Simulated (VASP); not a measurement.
Wanted: the native input for a VASP 6.6.1 run.

* Task: single point
* Functional: PBE
* Potentials or basis: VASP PAW PBE potentials, release 64 (La, Ir, Si)
* Cutoff: 520 eV
* k mesh: 2 × 2 × 2
* Occupations: gaussian, width 0.1 eV
* Spin: no spin polarisation
* Dipole correction: no
* Further INCAR settings: ALGO = Fast; EDIFF = 1e-07; NBANDS = 57

The structure of La4Si3Ir4 (a cell with a defect) lies in POSCAR:

```
La4Si3Ir4
1.0
    6.4223620000      0.0000000000      0.0000000000
    0.0000000000      6.4223620000      0.0000000000
    0.0000000000      0.0000000000      6.4223620000
La Ir Si
4 4 3
Direct
    0.1672934350      0.1022055437      0.1424136478
    0.3900200580      0.8240891747      0.6275867041
    0.6549207285      0.2806710366      0.8629054233
    0.8576568870      0.5853305996      0.3444648558
    0.3351703003      0.4350701502      0.4202000759
   -0.0245045359      0.7337769188      0.8947349900
    1.0151346187      0.1034652049      0.6546803185
    0.6039525645      0.8718765775      0.0975997616
    0.7442047023      0.0720498159      0.3986003903
    0.3101209493      0.6280242378      0.0957130725
    0.1455869351      0.4346864907      0.7528432686
```

The input as run:

INCAR

```
SYSTEM = La4Si3Ir4
  PREC = Accurate
  ENCUT = 520
  EDIFF = 1E-7
  ISMEAR = 0
  SIGMA = 0.1
  LREAL = .FALSE.
  LASPH = .TRUE.
  NELM = 100
  ALGO = Fast
  ISIF = 2
  LWAVE = .FALSE.
  LCHARG = .TRUE.
  GGA = PE
  LELF = .TRUE.
  LVHAR = .TRUE.
  NBANDS = 57
```

KPOINTS

```
Automatic mesh
0
G
  2 2 2
  0 0 0
```

Potentials or basis: VASP PAW PBE potentials, release 64 (La, Ir, Si).

Run with:

```console
$ cat potpaw_PBE.64/La/POTCAR potpaw_PBE.64/Ir/POTCAR potpaw_PBE.64/Si/POTCAR > POTCAR
$ mpirun -np 1 vasp_std > vasp.out
```

It gave:

```yaml
Pressure: -6.8 GPa
Largest_force: 1.246 eV/Å
Band_gap_on_the_k_mesh: none (metal or under the smearing width)
```

Caveat: the k mesh is coarse (spacing up to 0.49 Å⁻¹), so the values aren't converged.

It took 14 min on 1 thread of AMD EPYC 9R14 (Zen 4) (shared host), peak memory 0.38 GiB.
